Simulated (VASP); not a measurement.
# V3Sb (Pm-3n) in VASP: a series of runs

The runs below take V3Sb through single point, with r2SCAN.

Program: VASP 6.6.1. These are calculated values, not measurements. Logs are shortened: lines on timing, memory, paths and dates and some standing lists are left out, and cuts for length are marked.

### 1 The cell of the first run

The structure is cubic, space group Pm-3n (No. 223). The conventional cell has a = 4.900 Å, b = 4.900 Å, c = 4.900 Å, α = 90.00°, β = 90.00°, γ = 90.00°. Within 3.2 Å of V (site symmetry -4m2) lie 10 V at 2.45 to 3.00 Å and 4 Sb at 2.74 Å. Within 3.6 Å of Sb (site symmetry m-3) lie 12 V at 2.74 Å.

### 2 Single point, r2SCAN, collinear spin, ferromagnetic start

POSCAR

```
V3Sb
1.0
    4.9000000000      0.0000000000      0.0000000000
    0.0000000000      4.9000000000      0.0000000000
    0.0000000000      0.0000000000      4.9000000000
V Sb
6 2
Direct
    0.2500000000      0.0000000000      0.5000000000
    0.5000000000      0.7500000000      0.0000000000
    0.7500000000      0.0000000000      0.5000000000
    0.5000000000      0.2500000000      0.0000000000
    0.0000000000      0.5000000000      0.7500000000
    0.0000000000      0.5000000000      0.2500000000
    0.0000000000      0.0000000000      0.0000000000
    0.5000000000      0.5000000000      0.5000000000
```

INCAR.step1

```
SYSTEM = V3Sb
ALGO     = Normal         ! electronic algorithm
EDIFF    = 1E-4           ! SCF threshold, eV
ENCUT    = 520            ! plane-wave cutoff, eV
GGA      = PE             ! functional
ISMEAR   = -1             ! smearing method
ISPIN    = 2              ! spin polarisation
LASPH    = .TRUE.         ! aspherical terms in the spheres
LCHARG   = .FALSE.        ! write CHGCAR
LMAXMIX  = 4              ! l up to which the mixer works
LREAL    = .FALSE.        ! projectors in reciprocal space
LWAVE    = .TRUE.         ! write WAVECAR
MAGMOM   = 0.75 0.75 0.75 0.75 0.75 0.75 0 0 ! initial moments
NBANDS   = 58             ! bands
NELM     = 150            ! most SCF steps
NUPDOWN  = 4.5            ! fixed moment
PREC     = Accurate       ! precision mode
SIGMA    = 0.1            ! smearing width, eV
```

INCAR.step2

```
SYSTEM = V3Sb
ALGO     = Normal         ! electronic algorithm
EDIFF    = 1E-6           ! SCF threshold, eV
ENCUT    = 520            ! plane-wave cutoff, eV
ISIF     = 2              ! what is computed and relaxed
ISMEAR   = -1             ! smearing method
ISPIN    = 2              ! spin polarisation
ISTART   = 1            
LASPH    = .TRUE.         ! aspherical terms in the spheres
LCHARG   = .TRUE.         ! write CHGCAR
LELF     = .TRUE.         ! ELF
LMAXMIX  = 4              ! l up to which the mixer works
LMIXTAU  = .TRUE.       
LORBIT   = 11             ! projections on sites
LREAL    = .FALSE.        ! projectors in reciprocal space
LVHAR    = .TRUE.       
LWAVE    = .FALSE.        ! write WAVECAR
MAGMOM   = 0.75 0.75 0.75 0.75 0.75 0.75 0 0 ! initial moments
METAGGA  = R2SCAN         ! meta-GGA
NBANDS   = 58             ! bands
NELM     = 150            ! most SCF steps
NUPDOWN  = 4.5            ! fixed moment
PREC     = Accurate       ! precision mode
SIGMA    = 0.1            ! smearing width, eV
```

KPOINTS

```
k-points
0
G
  4 4 4
  0 0 0
```

Potentials or basis: VASP PAW PBE potentials, release 64 (V_sv, Sb).

Run with:

```
> cat potpaw_PBE.64/V_sv/POTCAR potpaw_PBE.64/Sb/POTCAR > POTCAR
> cp INCAR.step1 INCAR
> mpirun -np 1 vasp_std > vasp.out
> cp INCAR.step2 INCAR
> mpirun -np 1 vasp_std > vasp.out
```

OUTCAR:

```text
SYSTEM = V3Sb
   EDIFF = 1E-6
   ENCUT = 520
   ISIF = 2
   ISMEAR = -1
   ISPIN = 2
   ISTART = 1
   LASPH = .TRUE.
   LORBIT = 11
   LREAL = .FALSE.
   METAGGA = R2SCAN
   NELM = 150
   NUPDOWN = 4.5
   PREC = Accurate

 ion  position               nearest neighbor table
   1  0.250  0.000  0.500-   3 2.45   3 2.45   8 2.74   7 2.74   8 2.74   7 2.74
   2  0.500  0.750  0.000-   4 2.45   4 2.45   8 2.74   8 2.74   7 2.74   7 2.74
   3  0.750  0.000  0.500-   1 2.45   1 2.45   8 2.74   7 2.74   8 2.74   7 2.74
   4  0.500  0.250  0.000-   2 2.45   2 2.45   8 2.74   8 2.74   7 2.74   7 2.74
   5  0.000  0.500  0.750-   6 2.45   6 2.45   8 2.74   7 2.74   7 2.74   8 2.74
   6  0.000  0.500  0.250-   5 2.45   5 2.45   8 2.74   7 2.74   7 2.74   8 2.74
   7  0.000  0.000  0.000-   1 2.74   2 2.74   3 2.74   4 2.74   5 2.74   6 2.74   1 2.74   3 2.74
                             5 2.74   6 2.74   2 2.74   4 2.74
   8  0.500  0.500  0.500-   1 2.74   2 2.74   3 2.74   4 2.74   5 2.74   6 2.74   2 2.74   4 2.74
                             1 2.74   3 2.74   5 2.74   6 2.74

  LATTYP: Found a simple cubic cell.
 ALAT       =     4.9000000000

  Lattice vectors:

 A1 = (   4.9000000000,   0.0000000000,   0.0000000000)
 A2 = (   0.0000000000,   4.9000000000,   0.0000000000)
 A3 = (   0.0000000000,   0.0000000000,   4.9000000000)

Analysis of symmetry for initial positions (statically):
=====================================================================
 Subroutine PRICEL returns:
 Original cell was already a primitive cell.

 Routine SETGRP: Setting up the symmetry group for a
 simple cubic supercell.

 Subroutine GETGRP returns: Found 48 space group operations
 (whereof 24 operations were pure point group operations)
 out of a pool of 48 trial point group operations.

The static configuration has the point symmetry T_h .
 The point group associated with its full space group is O_h .

Analysis of symmetry for dynamics (positions and initial velocities):
=====================================================================
 Subroutine PRICEL returns:
 Original cell was already a primitive cell.

 Routine SETGRP: Setting up the symmetry group for a
 simple cubic supercell.

 Subroutine GETGRP returns: Found 48 space group operations
 (whereof 24 operations were pure point group operations)
 out of a pool of 48 trial point group operations.

The dynamic configuration has the point symmetry T_h .
 The point group associated with its full space group is O_h .

Analysis of structural, dynamic, and magnetic symmetry:
=====================================================================
 Subroutine PRICEL returns:
 Original cell was already a primitive cell.

 Routine SETGRP: Setting up the symmetry group for a
 simple cubic supercell.

 Subroutine GETGRP returns: Found 48 space group operations
 (whereof 24 operations were pure point group operations)
 out of a pool of 48 trial point group operations.

The overall configuration has the point symmetry T_h .
 The point group associated with its full space group is O_h .

 Subroutine INISYM returns: Found 48 space group operations
 (whereof 24 operations are pure point group operations),
 and found     1 'primitive' translations

----------------------------------------------------------------------------------------

                                     Primitive cell

  volume of cell :     117.6490

  direct lattice vectors                    reciprocal lattice vectors
     4.900000000  0.000000000  0.000000000     0.204081633  0.000000000  0.000000000
     0.000000000  4.900000000  0.000000000     0.000000000  0.204081633  0.000000000
     0.000000000  0.000000000  4.900000000     0.000000000  0.000000000  0.204081633

  length of vectors
     4.900000000  4.900000000  4.900000000     0.204081633  0.204081633  0.204081633

  position of ions in fractional coordinates (direct lattice)
     0.250000000  0.000000000  0.500000000
     0.500000000  0.750000000  0.000000000
     0.750000000  0.000000000  0.500000000
     0.500000000  0.250000000  0.000000000
     0.000000000  0.500000000  0.750000000
     0.000000000  0.500000000  0.250000000
     0.000000000  0.000000000  0.000000000
     0.500000000  0.500000000  0.500000000

  ion indices of the primitive-cell ions
   primitive index   ion index
[... 51 lines left out ...]
   dimension x,y,z NGXF=    72 NGYF=   72 NGZF=   72
   ions per type =               6   2
   NGX,Y,Z   is equivalent  to a cutoff of  12.21, 12.21, 12.21 a.u.
   NGXF,Y,Z  is equivalent  to a cutoff of  24.43, 24.43, 24.43 a.u.
 SYSTEM =  V3Sb
   PREC   = accura    normal or accurate (medium, high low for compatibility)
   ISTART =      1    job   : 0-new  1-cont  2-samecut
   ICHARG =      0    charge: 1-file 2-atom 10-const
   ISPIN  =      2    spin polarized calculation?
   LNONCOLLINEAR =      F non collinear calculations
   LSORBIT =      F    spin-orbit coupling
   LASPH  =      T    aspherical Exc in radial PAW
   ENCUT  =  520.0 eV  38.22 Ry    6.18 a.u.   9.11  9.11  9.11*2*pi/ulx,y,z
   NELM   =    150;   NELMIN=  2; NELMDL=  0     # of ELM steps
   EDIFF  = 0.1E-05   stopping-criterion for ELM
   LREAL  =      F    real-space projection
   EDIFFG = 0.1E-04   stopping-criterion for IOM
   NSW    =      0    number of steps for IOM
   IBRION =     -1    ionic relax: 0-MD 1-quasi-New 2-CG
   NFREE  =      0    steps in history (QN), initial steepest desc. (CG)
   ISIF   =      2    stress and relaxation
   ISYM   =      2    0-nonsym 1-usesym 2-fastsym
   POTIM  = 0.5000    time-step for ionic-motion
   TEBEG  =    0.0;   TEEND  =   0.0 temperature during run
   PSTRESS=    0.0 pullay stress
   NELECT =      88.0000    total number of electrons
   NUPDOWN=       4.5000    fix difference up-down
   EMIN   =  10.00;   EMAX   =-10.00  energy-range for DOS
   EFERMI =   0.00;   METHOD = LEGACY
   ISMEAR =    -1;   SIGMA  =   0.10  broadening in eV -4-tet -1-fermi 0-gaus
   EFERMI_NEDOS =   21; number of points for ismear=-14 and -15
   IALGO  =     38    algorithm
   IMIX   =      4    mixing-type and parameters
     AMIX     =   0.40;   BMIX     =  1.00
     AMIX_MAG =   1.60;   BMIX_MAG =  1.00
  volume/ion in A,a.u.               =      14.71        99.24
  Fermi-wavevector in a.u.,A,eV,Ry     =   1.486071  2.808268 30.047213  2.208408
  Thomas-Fermi vector in A             =   2.599404
   LORBIT       =     11    0 simple, 1 ext, 2 COOP (PROOUT), +10 PAW based schemes
   METAGGA = R2SCAN    functional components
   LHFCALC =     F    Hartree Fock is set to
   AEXX    =    0.0000 exact exchange contribution
   IVDW    =     0    specifies the selected vdW correction
   LEPSILON=     F    determine dielectric tensor
   LRPA    =     F    only Hartree local field effects (RPA)
 spin polarized calculation
  energy-cutoff  :      520.00
  volume of cell :      117.65
 maximum number of plane-waves:      3191
   NGX = 19   NGY = 19   NGZ = 19

 number of electron      87.9999882 magnetization       4.4999985

 Free energy of the ion-electron system (eV)
  ---------------------------------------------------
  ext. energy  EPLUGINS =         0.00000000
  ---------------------------------------------------
  free energy    TOTEN  =      -137.46393843 eV

  energy without entropy =     -137.20413307  energy(sigma->0) =     -137.33403575

 E-fermi :  11.0753     XC(G=0): -13.5999

 val. band max:       11.7171825032   @ k =   0.5000   0.5000   0.0000
 cond. band min:      11.0796637358   @ k =   0.2500   0.2500   0.2500
 fundamental gap:     -0.6375187674
 Fermi energy:        11.7339843030

 spin component 1

 k-point     1 :       0.0000    0.0000    0.0000
  band No.  band energies     occupation
      1     -55.6995      1.00000
      2     -55.6499      1.00000
      3     -55.6499      1.00000
      4     -55.4994      1.00000
      5     -55.4994      1.00000
      6     -55.4994      1.00000
[... 579 lines left out ...]
     55      13.1201      0.00000
     56      13.1201      0.00000
 Fermi energy:        11.0752891317

 spin component 2

 k-point     1 :       0.0000    0.0000    0.0000
  band No.  band energies     occupation
      1     -54.8743      1.00000
      2     -54.8235      1.00000
      3     -54.8235      1.00000
      4     -54.6756      1.00000
      5     -54.6756      1.00000
      6     -54.6756      1.00000
[... 579 lines left out ...]
     55      13.8665      0.00000
     56      13.8665      0.00000
 [bands above 56 left out]

------------------------ aborting loop because EDIFF is reached ----------------------------------------

  FORCE on cell =-STRESS in cart. coord.  units (eV):
  Direction    XX          YY          ZZ          XY          YZ          ZX
  --------------------------------------------------------------------------------------
  -------------------------------------------------------------------------------------
  Total        3.3297575      3.3297575      3.3297575      0.0000000      0.0000000     -0.0000000
  in kB       45.3455790     45.3455790     45.3455790      0.0000000      0.0000000     -0.0000000
  external PRESSURE =      45.3455790 kB  Pullay stress =       0.0000000 kB

 VOLUME and BASIS-vectors are now :
 -----------------------------------------------------------------------------
  energy-cutoff  :      520.00
  volume of cell :      117.65
      direct lattice vectors                 reciprocal lattice vectors
     4.900000000  0.000000000  0.000000000     0.204081633  0.000000000  0.000000000
     0.000000000  4.900000000  0.000000000     0.000000000  0.204081633  0.000000000
     0.000000000  0.000000000  4.900000000     0.000000000  0.000000000  0.204081633

 POSITION                                       TOTAL-FORCE (eV/Angst)
 -----------------------------------------------------------------------------------
      1.22500      0.00000      2.45000         0.000000      0.000000      0.000000
      2.45000      3.67500      0.00000        -0.000000     -0.000000      0.000000
      3.67500      0.00000      2.45000        -0.000000     -0.000000      0.000000
      2.45000      1.22500      0.00000         0.000000      0.000000     -0.000000
      0.00000      2.45000      3.67500         0.000000      0.000000     -0.000000
      0.00000      2.45000      1.22500         0.000000      0.000000     -0.000000
      0.00000      0.00000      0.00000         0.000000     -0.000000     -0.000000
      2.45000      2.45000      2.45000         0.000000     -0.000000     -0.000000
 -----------------------------------------------------------------------------------
    total drift:                                0.000000      0.000000     -0.000000

  FREE ENERGIE OF THE ION-ELECTRON SYSTEM (eV)
  ---------------------------------------------------
  free  energy   TOTEN  =      -137.4639384307 eV

  energy  without entropy=     -137.2041330686  energy(sigma->0) =     -137.33403575

 total charge

# of ion       s       p       d       tot
------------------------------------------
    1        2.262   6.215   3.132  11.608
    2        2.262   6.215   3.132  11.608
    3        2.262   6.215   3.132  11.608
    4        2.262   6.215   3.132  11.608
    5        2.262   6.215   3.132  11.608
    6        2.262   6.215   3.132  11.608
    7        1.041   1.470   0.131   2.642
    8        1.041   1.470   0.131   2.642
--------------------------------------------------
tot         15.650  40.233  19.050  74.934

 magnetization (x)

# of ion       s       p       d       tot
------------------------------------------
    1        0.004   0.020   0.650   0.674
    2        0.004   0.020   0.650   0.674
    3        0.004   0.020   0.650   0.674
    4        0.004   0.020   0.650   0.674
    5        0.004   0.020   0.650   0.674
    6        0.004   0.020   0.650   0.674
    7       -0.014  -0.045   0.022  -0.038
    8       -0.014  -0.045   0.022  -0.038
--------------------------------------------------
tot         -0.002   0.026   3.943   3.967
```

Run time: 10 min. Hardware: 1 thread of Intel Xeon 8259CL, shared host; peak memory 0.31 GiB.

Results:

* Free energy: -137.4639 eV
* Pressure: 4.5 GPa
* Net moment: 4.50 μB per cell
* Site moments: V +0.67; Sb -0.04 μB
* Valence electrons inside the program's atomic spheres: V 11.61; Sb 2.64

Caveat: the cell stands under pressure; the PAW data sets were made with another functional, which shifts forces and pressure a little; spin-orbit coupling is left out, which moves the levels of the heavy elements; the total moment is fixed, so each spin has its own Fermi level and the state may be an excited one.

### 3 Single point, r2SCAN, collinear spin, ferromagnetic start

POSCAR is that of step 2.

INCAR.step1

```
SYSTEM = V3Sb
PREC = Accurate
ENCUT = 520
ISMEAR = -1
SIGMA = 0.1
LREAL = .FALSE.
LASPH = .TRUE.
NELM = 150
ISPIN = 2
MAGMOM = 1.05 1.05 1.05 1.05 1.05 1.05 0 0
NUPDOWN = 6.3
LMAXMIX = 4
NBANDS = 58
GGA = PE
ALGO = Normal
EDIFF = 1E-4
LWAVE = .TRUE.
LCHARG = .FALSE.
```

INCAR.step2

```
SYSTEM = V3Sb
PREC = Accurate
ENCUT = 520
EDIFF = 1E-7
ISMEAR = -1
SIGMA = 0.1
LREAL = .FALSE.
LASPH = .TRUE.
NELM = 150
ALGO = Normal
ISIF = 2
LWAVE = .FALSE.
LCHARG = .FALSE.
ISPIN = 2
MAGMOM = 1.05 1.05 1.05 1.05 1.05 1.05 0 0
LORBIT = 11
NUPDOWN = 6.3
LMAXMIX = 4
METAGGA = R2SCAN
LMIXTAU = .TRUE.
NBANDS = 58
ISTART = 1
```

KPOINTS

```
Automatic mesh
0
G
  4 4 4
  0 0 0
```

Potentials or basis: VASP PAW PBE potentials, release 64 (V_sv, Sb).

Run with:

```
> cat potpaw_PBE.64/V_sv/POTCAR potpaw_PBE.64/Sb/POTCAR > POTCAR
> cp INCAR.step1 INCAR
> mpirun -np 1 vasp_std > vasp.out
> cp INCAR.step2 INCAR
> mpirun -np 1 vasp_std > vasp.out
```

Wall time 12 min (1 thread of Intel Xeon 8259CL, shared host); peak memory 0.32 GiB.

The run converged. Its results:

- Free energy: -136.7710 eV
- Pressure: 7.1 GPa
- Net moment: 6.30 μB per cell
- Site moments: V +0.94; Sb -0.05 μB
- Valence electrons inside the program's atomic spheres: V 11.62; Sb 2.65

Caveat: the cell stands under pressure; the PAW data sets were made with another functional, which shifts forces and pressure a little; spin-orbit coupling is left out, which moves the levels of the heavy elements; the total moment is fixed, so each spin has its own Fermi level and the state may be an excited one.

[end of part 1 of 2]
